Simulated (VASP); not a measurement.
# Ca5Mg (P-62m) in VASP: further runs

The runs below take Ca5Mg through single point, relaxation of cell and atoms, with PBEsol.

All numbers are computed with VASP 6.6.1; they aren't measurements. Logs are shortened: lines on timing, memory, paths and dates and some standing lists are left out, and cuts for length are marked.

### 1 The cell of the first run

The structure is hexagonal, space group P-62m (No. 189). Conventional cell: a = 6.476 Å, b = 6.476 Å, c = 6.111 Å, α = 90.00°, β = 90.00°, γ = 120.00°. Ca (site symmetry m2m) has 10 Ca at 3.61 to 3.80 Å and 2 Mg at 3.70 Å within 4.7 Å. Within 4.9 Å of Ca (site symmetry -6) lie 9 Ca at 3.74 to 3.76 Å and 3 Mg at 3.74 Å. Within 4.9 Å of Mg (site symmetry -62m) lie 12 Ca at 3.70 to 3.74 Å.

### 2 Single point, PBEsol

Contents of INCAR:

```
SYSTEM = Ca5Mg
PREC = Accurate
ENCUT = 520
EDIFF = 1E-6
ISMEAR = 1
SIGMA = 0.1
LREAL = .False.
LASPH = .True.
NELM = 80
ALGO = Normal
ISIF = 2
LWAVE = .False.
LCHARG = .False.
GGA = PS
NBANDS = 35
```

Contents of KPOINTS:

```
regular mesh
0
Gamma
  4 4 3
  0 0 0
```

Contents of POSCAR:

```
Ca5Mg
1.0
    6.4762770878      0.0000000000      0.0000000000
   -3.2381385439      5.6086204800      0.0000000000
    0.0000000000      0.0000000000      6.1108478303
Ca Mg
5 1
Direct
    0.6779638168      0.0000000000      0.5000000000
    0.3220361832      0.3220361832      0.5000000000
    0.0000000000      0.6779638168      0.5000000000
    0.6666666667      0.3333333333      0.0000000000
    0.3333333333      0.6666666667      0.0000000000
    0.0000000000      0.0000000000      0.0000000000
```

Potentials or basis: VASP PAW PBE potentials, release 64 (Ca_sv, Mg).

Run with:

```bash
cat potpaw_PBE.64/Ca_sv/POTCAR potpaw_PBE.64/Mg/POTCAR > POTCAR
mpirun -np 1 vasp_std > vasp.out
```

OUTCAR:

```text
SYSTEM = Ca5Mg
   PREC = Accurate
   ENCUT = 520
   EDIFF = 1E-6
   ISMEAR = 1
   LREAL = .False.
   LASPH = .True.
   NELM = 80
   ISIF = 2
   GGA = PS

 ion  position               nearest neighbor table
   1  0.678  0.000  0.500-
   2  0.322  0.322  0.500-
   3  0.000  0.678  0.500-
   4  0.667  0.333  0.000-
   5  0.333  0.667  0.000-
   6  0.000  0.000  0.000-

  LATTYP: Found a hexagonal cell.
 ALAT       =     6.4762770878
 C/A-ratio  =     0.9435741781

  Lattice vectors:

 A1 = (   6.4762770878,   0.0000000000,   0.0000000000)
 A2 = (  -3.2381385439,   5.6086204800,   0.0000000000)
 A3 = (   0.0000000000,   0.0000000000,   6.1108478303)

Analysis of symmetry for initial positions (statically):
=====================================================================
 Subroutine PRICEL returns:
 Original cell was already a primitive cell.

 Routine SETGRP: Setting up the symmetry group for a
 hexagonal supercell.

 Subroutine GETGRP returns: Found 12 space group operations
 (whereof 12 operations were pure point group operations)
 out of a pool of 24 trial point group operations.

The static configuration has the point symmetry D_3h.

Analysis of symmetry for dynamics (positions and initial velocities):
=====================================================================
 Subroutine PRICEL returns:
 Original cell was already a primitive cell.

 Routine SETGRP: Setting up the symmetry group for a
 hexagonal supercell.

 Subroutine GETGRP returns: Found 12 space group operations
 (whereof 12 operations were pure point group operations)
 out of a pool of 24 trial point group operations.

The dynamic configuration has the point symmetry D_3h.

 Subroutine INISYM returns: Found 12 space group operations
 (whereof 12 operations are pure point group operations),
 and found     1 'primitive' translations

----------------------------------------------------------------------------------------

                                     Primitive cell

  volume of cell :     221.9642

  direct lattice vectors                    reciprocal lattice vectors
     6.476277088  0.000000000  0.000000000     0.154409700  0.089148482  0.000000000
    -3.238138544  5.608620480  0.000000000     0.000000000  0.178296963  0.000000000
     0.000000000  0.000000000  6.110847830     0.000000000  0.000000000  0.163643414

  length of vectors
     6.476277088  6.476277088  6.110847830     0.178296963  0.178296963  0.163643414

  position of ions in fractional coordinates (direct lattice)
     0.677963817  0.000000000  0.500000000
     0.322036183  0.322036183  0.500000000
     0.000000000  0.677963817  0.500000000
     0.666666667  0.333333333  0.000000000
     0.333333333  0.666666667  0.000000000
     0.000000000  0.000000000  0.000000000

  ion indices of the primitive-cell ions
   primitive index   ion index
                 1           1
                 2           2
                 3           3
                 4           4
                 5           5
                 6           6

----------------------------------------------------------------------------------------

 KPOINTS: regular mesh

Automatic generation of k-mesh.
 Grid dimensions read from file:
 generate k-points for:    4    4    3

 Generating k-lattice:

  Cartesian coordinates                     Fractional coordinates (reciprocal lattice)
     0.038602425  0.022287120  0.000000000     0.250000000  0.000000000  0.000000000
     0.000000000  0.044574241  0.000000000     0.000000000  0.250000000  0.000000000
     0.000000000  0.000000000  0.054547805     0.000000000  0.000000000  0.333333333

  Length of vectors
     0.044574241  0.044574241  0.054547805

  Shift w.r.t. Gamma in fractional coordinates (k-lattice)
     0.000000000  0.000000000  0.000000000

 Subroutine IBZKPT returns following result:
 ===========================================

 Found      8 irreducible k-points:

 Following reciprocal coordinates:
            Coordinates               Weight
  0.000000  0.000000  0.000000      1.000000
  0.250000  0.000000  0.000000      6.000000
  0.500000  0.000000  0.000000      3.000000
  0.250000  0.250000  0.000000      6.000000
  0.000000  0.000000  0.333333      2.000000
  0.250000  0.000000  0.333333     12.000000
  0.500000  0.000000  0.333333      6.000000
  0.250000  0.250000  0.333333     12.000000
   k-points           NKPTS =      8   k-points in BZ     NKDIM =      8   number of bands    NBANDS=     35
   number of dos      NEDOS =    301   number of ions     NIONS =      6
   total plane-waves  NPLWV = 110592
   dimension x,y,z NGX =    48 NGY =   48 NGZ =   48
   dimension x,y,z NGXF=    96 NGYF=   96 NGZF=   96
   ions per type =               5   1
   NGX,Y,Z   is equivalent  to a cutoff of  12.32, 12.32, 13.06 a.u.
   NGXF,Y,Z  is equivalent  to a cutoff of  24.64, 24.64, 26.12 a.u.
 SYSTEM =  Ca5Mg
   PREC   = accura    normal or accurate (medium, high low for compatibility)
   ISTART =      0    job   : 0-new  1-cont  2-samecut
   ICHARG =      2    charge: 1-file 2-atom 10-const
   ISPIN  =      1    spin polarized calculation?
   LNONCOLLINEAR =      F non collinear calculations
   LSORBIT =      F    spin-orbit coupling
   LASPH  =      T    aspherical Exc in radial PAW
   ENCUT  =  520.0 eV  38.22 Ry    6.18 a.u.  12.04 12.04 11.36*2*pi/ulx,y,z
   NELM   =     80;   NELMIN=  2; NELMDL= -5     # of ELM steps
   EDIFF  = 0.1E-05   stopping-criterion for ELM
   LREAL  =      F    real-space projection
   EDIFFG = 0.1E-04   stopping-criterion for IOM
   NSW    =      0    number of steps for IOM
   IBRION =     -1    ionic relax: 0-MD 1-quasi-New 2-CG
   NFREE  =      0    steps in history (QN), initial steepest desc. (CG)
   ISIF   =      2    stress and relaxation
   ISYM   =      2    0-nonsym 1-usesym 2-fastsym
   POTIM  = 0.5000    time-step for ionic-motion
   TEBEG  =    0.0;   TEEND  =   0.0 temperature during run
   PSTRESS=    0.0 pullay stress
   NELECT =      52.0000    total number of electrons
   NUPDOWN=      -1.0000    fix difference up-down
   EMIN   =  10.00;   EMAX   =-10.00  energy-range for DOS
   EFERMI =   0.00;   METHOD = LEGACY
   ISMEAR =     1;   SIGMA  =   0.10  broadening in eV -4-tet -1-fermi 0-gaus
   EFERMI_NEDOS =   21; number of points for ismear=-14 and -15
   IALGO  =     38    algorithm
   IMIX   =      4    mixing-type and parameters
     AMIX     =   0.40;   BMIX     =  1.00
     AMIX_MAG =   1.60;   BMIX_MAG =  1.00
  volume/ion in A,a.u.               =      36.99       249.65
  Fermi-wavevector in a.u.,A,eV,Ry     =   1.009210  1.907131 13.857605  1.018505
  Thomas-Fermi vector in A             =   2.142125
   LORBIT       =      0    0 simple, 1 ext, 2 COOP (PROOUT), +10 PAW based schemes
   GGA     = PS    functional components
   LHFCALC =     F    Hartree Fock is set to
   AEXX    =    0.0000 exact exchange contribution
   IVDW    =     0    specifies the selected vdW correction
   LEPSILON=     F    determine dielectric tensor
   LRPA    =     F    only Hartree local field effects (RPA)
 non-spin polarized calculation
 Methfessel and Paxton  Order N= 1 SIGMA  =   0.10
  energy-cutoff  :      520.00
  volume of cell :      221.96
 maximum number of plane-waves:      6008
   NGX = 25   NGY = 25   NGZ = 23

 number of electron      52.0000002 magnetization

 Free energy of the ion-electron system (eV)
  ---------------------------------------------------
  ext. energy  EPLUGINS =         0.00000000
  ---------------------------------------------------
  free energy    TOTEN  =       -12.39597724 eV

  energy without entropy =      -12.39398979  energy(sigma->0) =      -12.39531476

 E-fermi :   2.2710     XC(G=0):  -8.0617

 val. band max:        2.2346452881   @ k =   0.0000   0.0000   0.0000
 cond. band min:       2.2798298332   @ k =   0.0000   0.0000   0.3333
 fundamental gap:      0.0451845451
 Fermi energy:         2.2710177172

 k-point     1 :       0.0000    0.0000    0.0000
  band No.  band energies     occupation
      1     -39.5753      2.00000
      2     -39.5614      2.00000
      3     -39.4996      2.00000
      4     -39.4807      2.00000
      5     -39.4807      2.00000
      6     -20.7059      2.00000
[... 27 lines left out ...]
     34       4.2441     -0.00000
     35       4.2453     -0.00000

 k-point     2 :       0.2500    0.0000    0.0000
  band No.  band energies     occupation
      1     -39.5735      2.00000
      2     -39.5632      2.00000
      3     -39.4967      2.00000
      4     -39.4828      2.00000
      5     -39.4817      2.00000
      6     -20.6986      2.00000
[... 27 lines left out ...]
     34       4.0794     -0.00000
     35       4.2252     -0.00000

 k-point     3 :       0.5000    0.0000    0.0000
  band No.  band energies     occupation
      1     -39.5706      2.00000
      2     -39.5660      2.00000
      3     -39.4919      2.00000
      4     -39.4868      2.00000
      5     -39.4825      2.00000
      6     -20.7019      2.00000
[... 27 lines left out ...]
     34       3.8393     -0.00000
     35       4.3223      0.00000

 k-point     4 :       0.2500    0.2500    0.0000
  band No.  band energies     occupation
      1     -39.5706      2.00000
      2     -39.5660      2.00000
      3     -39.4925      2.00000
      4     -39.4850      2.00000
      5     -39.4838      2.00000
      6     -20.7009      2.00000
[... 27 lines left out ...]
     34       4.0599     -0.00000
     35       4.1642     -0.00000

 k-point     5 :       0.0000    0.0000    0.3333
  band No.  band energies     occupation
      1     -39.5744      2.00000
      2     -39.5614      2.00000
      3     -39.5006      2.00000
      4     -39.4807      2.00000
      5     -39.4807      2.00000
      6     -20.6972      2.00000
[... 27 lines left out ...]
     34       3.4524     -0.00000
     35       3.4524     -0.00000

 k-point     6 :       0.2500    0.0000    0.3333
  band No.  band energies     occupation
      1     -39.5727      2.00000
      2     -39.5631      2.00000
      3     -39.4974      2.00000
      4     -39.4829      2.00000
      5     -39.4818      2.00000
      6     -20.7037      2.00000
[... 27 lines left out ...]
     34       3.8311     -0.00000
     35       3.9264     -0.00000

 k-point     7 :       0.5000    0.0000    0.3333
  band No.  band energies     occupation
      1     -39.5700      2.00000
      2     -39.5657      2.00000
      3     -39.4921      2.00000
      4     -39.4874      2.00000
      5     -39.4827      2.00000
      6     -20.7090      2.00000
[... 27 lines left out ...]
     34       3.9206     -0.00000
     35       4.1293     -0.00000

 k-point     8 :       0.2500    0.2500    0.3333
  band No.  band energies     occupation
      1     -39.5700      2.00000
      2     -39.5657      2.00000
      3     -39.4927      2.00000
      4     -39.4853      2.00000
      5     -39.4841      2.00000
      6     -20.7083      2.00000
[... 27 lines left out ...]
     34       3.8747     -0.00000
     35       4.0789     -0.00000

------------------------ aborting loop because EDIFF is reached ----------------------------------------

  FORCE on cell =-STRESS in cart. coord.  units (eV):
  Direction    XX          YY          ZZ          XY          YZ          ZX
  --------------------------------------------------------------------------------------
  -------------------------------------------------------------------------------------
  Total        0.1238972      0.1238972     -0.0884787      0.0000000      0.0000000      0.0000000
  in kB        0.8943122      0.8943122     -0.6386550      0.0000000      0.0000000      0.0000000
  external PRESSURE =       0.3833231 kB  Pullay stress =       0.0000000 kB

 VOLUME and BASIS-vectors are now :
 -----------------------------------------------------------------------------
  energy-cutoff  :      520.00
  volume of cell :      221.96
      direct lattice vectors                 reciprocal lattice vectors
     6.476277088  0.000000000  0.000000000     0.154409700  0.089148482  0.000000000
    -3.238138544  5.608620480  0.000000000     0.000000000  0.178296963  0.000000000
     0.000000000  0.000000000  6.110847830     0.000000000  0.000000000  0.163643414

 POSITION                                       TOTAL-FORCE (eV/Angst)
 -----------------------------------------------------------------------------------
      4.39068      0.00000      3.05542        -0.003590     -0.000000      0.000000
      1.04280      1.80618      3.05542         0.001795      0.003109      0.000000
     -2.19534      3.80244      3.05542         0.001795     -0.003109      0.000000
      3.23814      1.86954      0.00000         0.000000     -0.000000      0.000000
     -0.00000      3.73908      0.00000        -0.000000     -0.000000      0.000000
      0.00000      0.00000      0.00000        -0.000000     -0.000000      0.000000
 -----------------------------------------------------------------------------------
    total drift:                                0.000000      0.000000      0.000000

  FREE ENERGIE OF THE ION-ELECTRON SYSTEM (eV)
  ---------------------------------------------------
  free  energy   TOTEN  =       -12.3959772421 eV

  energy  without entropy=      -12.3939897932  energy(sigma->0) =      -12.39531476
```

Run time: 60 s. Hardware: 1 thread of Oxide Virtual Turin-like, shared host; peak memory 0.3 GiB.

What came out:

```
Free energy            : -12.3960 eV
Pressure               : 0.0 GPa
Largest force          : 0.004 eV/Å
Band gap on the k mesh : zero (bands 26 and 27 overlap by 0.27 eV)
```

Forces on the atoms (eV/Å):
```
Ca  -0.004  0.000  0.000
Ca   0.002  0.003  0.000
Ca   0.002 -0.003  0.000
Ca   0.000  0.000  0.000
Ca   0.000  0.000  0.000
Mg   0.000  0.000  0.000
```

Levels at points of the mesh, in eV from the Fermi level:
```tsv
k point	band 24	band 25	band 26	band 27	band 28	band 29
(0.00, 0.00, 0.00)	-0.63	-0.42	-0.34	-0.25	-0.04	-0.04
(0.50, 0.00, 0.00)	-0.95	-0.42	-0.20	0.11	0.12	0.21
```

Caveat: the PAW data sets were made with another functional, which shifts forces and pressure a little.

### 3 Relaxation of cell and atoms, PBEsol

This run uses another cell than the first one, of 39.12 Å³/atom.

Contents of INCAR:

```
SYSTEM = Ca5Mg
  ALGO = Normal
  EDIFF = 1E-6
  EDIFFG = -0.01
  ENCUT = 600
  GGA = PS
  IBRION = 2
  ISIF = 3
  ISMEAR = 1
  LASPH = .True.
  LCHARG = .False.
  LREAL = .False.
  LWAVE = .False.
  NELM = 100
  NSW = 60
  PREC = Accurate
  SIGMA = 0.1
```

Contents of KPOINTS:

```
k-points
0
Gamma
  4 4 3
  0 0 0
```

Contents of POSCAR:

```
Ca5Mg
1.0
    6.6066120000      0.0000000000      0.0000000000
   -3.3033060000      5.7214940000      0.0000000000
    0.0000000000      0.0000000000      6.2102690000
Ca Mg
5 1
Direct
    0.6781060000      0.0000000000      0.5000000000
    0.3218940000      0.3218940000      0.5000000000
    0.0000000000      0.6781060000      0.5000000000
    0.6666666667      0.3333333333      0.0000000000
    0.3333333333      0.6666666667      0.0000000000
    0.0000000000      0.0000000000      0.0000000000
```

Potentials or basis: VASP PAW PBE potentials, release 64 (Ca_sv, Mg).

Run with:

```bash
cat potpaw_PBE.64/Ca_sv/POTCAR potpaw_PBE.64/Mg/POTCAR > POTCAR
mpirun -np 1 vasp_std > vasp.out
```

Run time: 4.4 min. Hardware: 1 thread of Oxide Virtual Turin-like, shared host; peak memory 0.39 GiB.

Results (log left out):

```
Free energy                           : -12.3980 eV
Relaxed volume                        : 37.12 Å³/atom
Relaxed cell                          : a = 6.490 Å, b = 6.490 Å, c = 6.107 Å, α = 90.00°, β = 90.00°, γ = 120.00°
Space group after relaxing (to 0.1 Å) : P-62m (No. 189)
Energy gained by relaxing             : 6.3 meV/atom
Ionic steps                           : 3
Pressure after relaxing               : 0.0 GPa
Band gap on the k mesh                : zero (bands 26 and 27 overlap by 0.27 eV)
```

Forces on the atoms (eV/Å):
```
Ca  -0.002  0.000  0.000
Ca   0.001  0.002  0.000
Ca   0.001 -0.002  0.000
Ca   0.000  0.000  0.000
Ca   0.000  0.000  0.000
Mg   0.000  0.000  0.000
```

The path:
| step | energy change (eV) | largest force (eV/Å) | pressure (GPa) | volume (Å³) |
| --- | --- | --- | --- | --- |
| 1 | 0.0000 | 0.0058 | -0.97 | 234.75 |
| 2 | -0.0330 | 0.0035 | -0.36 | 226.82 |
| 3 | -0.0377 | 0.0022 | 0.00 | 222.74 |

Final structure:
```cif
data_structure
_symmetry_space_group_name_H-M 'P 1'
_symmetry_Int_Tables_number 1
_cell_length_a 6.4898
_cell_length_b 6.4898
_cell_length_c 6.1066
_cell_angle_alpha 90.000
_cell_angle_beta 90.000
_cell_angle_gamma 120.000
_cell_volume 222.74
loop_
_atom_site_label
_atom_site_type_symbol
_atom_site_fract_x
_atom_site_fract_y
_atom_site_fract_z
_atom_site_occupancy
Ca1 Ca 0.67804 0.00000 0.50000 1
Ca2 Ca 0.32196 0.32196 0.50000 1
Ca3 Ca 0.00000 0.67804 0.50000 1
Ca4 Ca 0.66667 0.33333 0.00000 1
Ca5 Ca 0.33333 0.66667 0.00000 1
Mg1 Mg 0.00000 0.00000 0.00000 1
```

Levels at points of the mesh, in eV from the Fermi level:
```csv
k point,band 24,band 25,band 26,band 27,band 28,band 29
"(0.00, 0.00, 0.00)",-0.63,-0.41,-0.35,-0.26,-0.04,-0.04
"(0.50, 0.00, 0.00)",-0.95,-0.41,-0.19,0.12,0.12,0.22
```

Caveat: the PAW data sets were made with another functional, which shifts forces and pressure a little.

The gap in the log of VASP goes by the Fermi energy; the results here count the filled bands.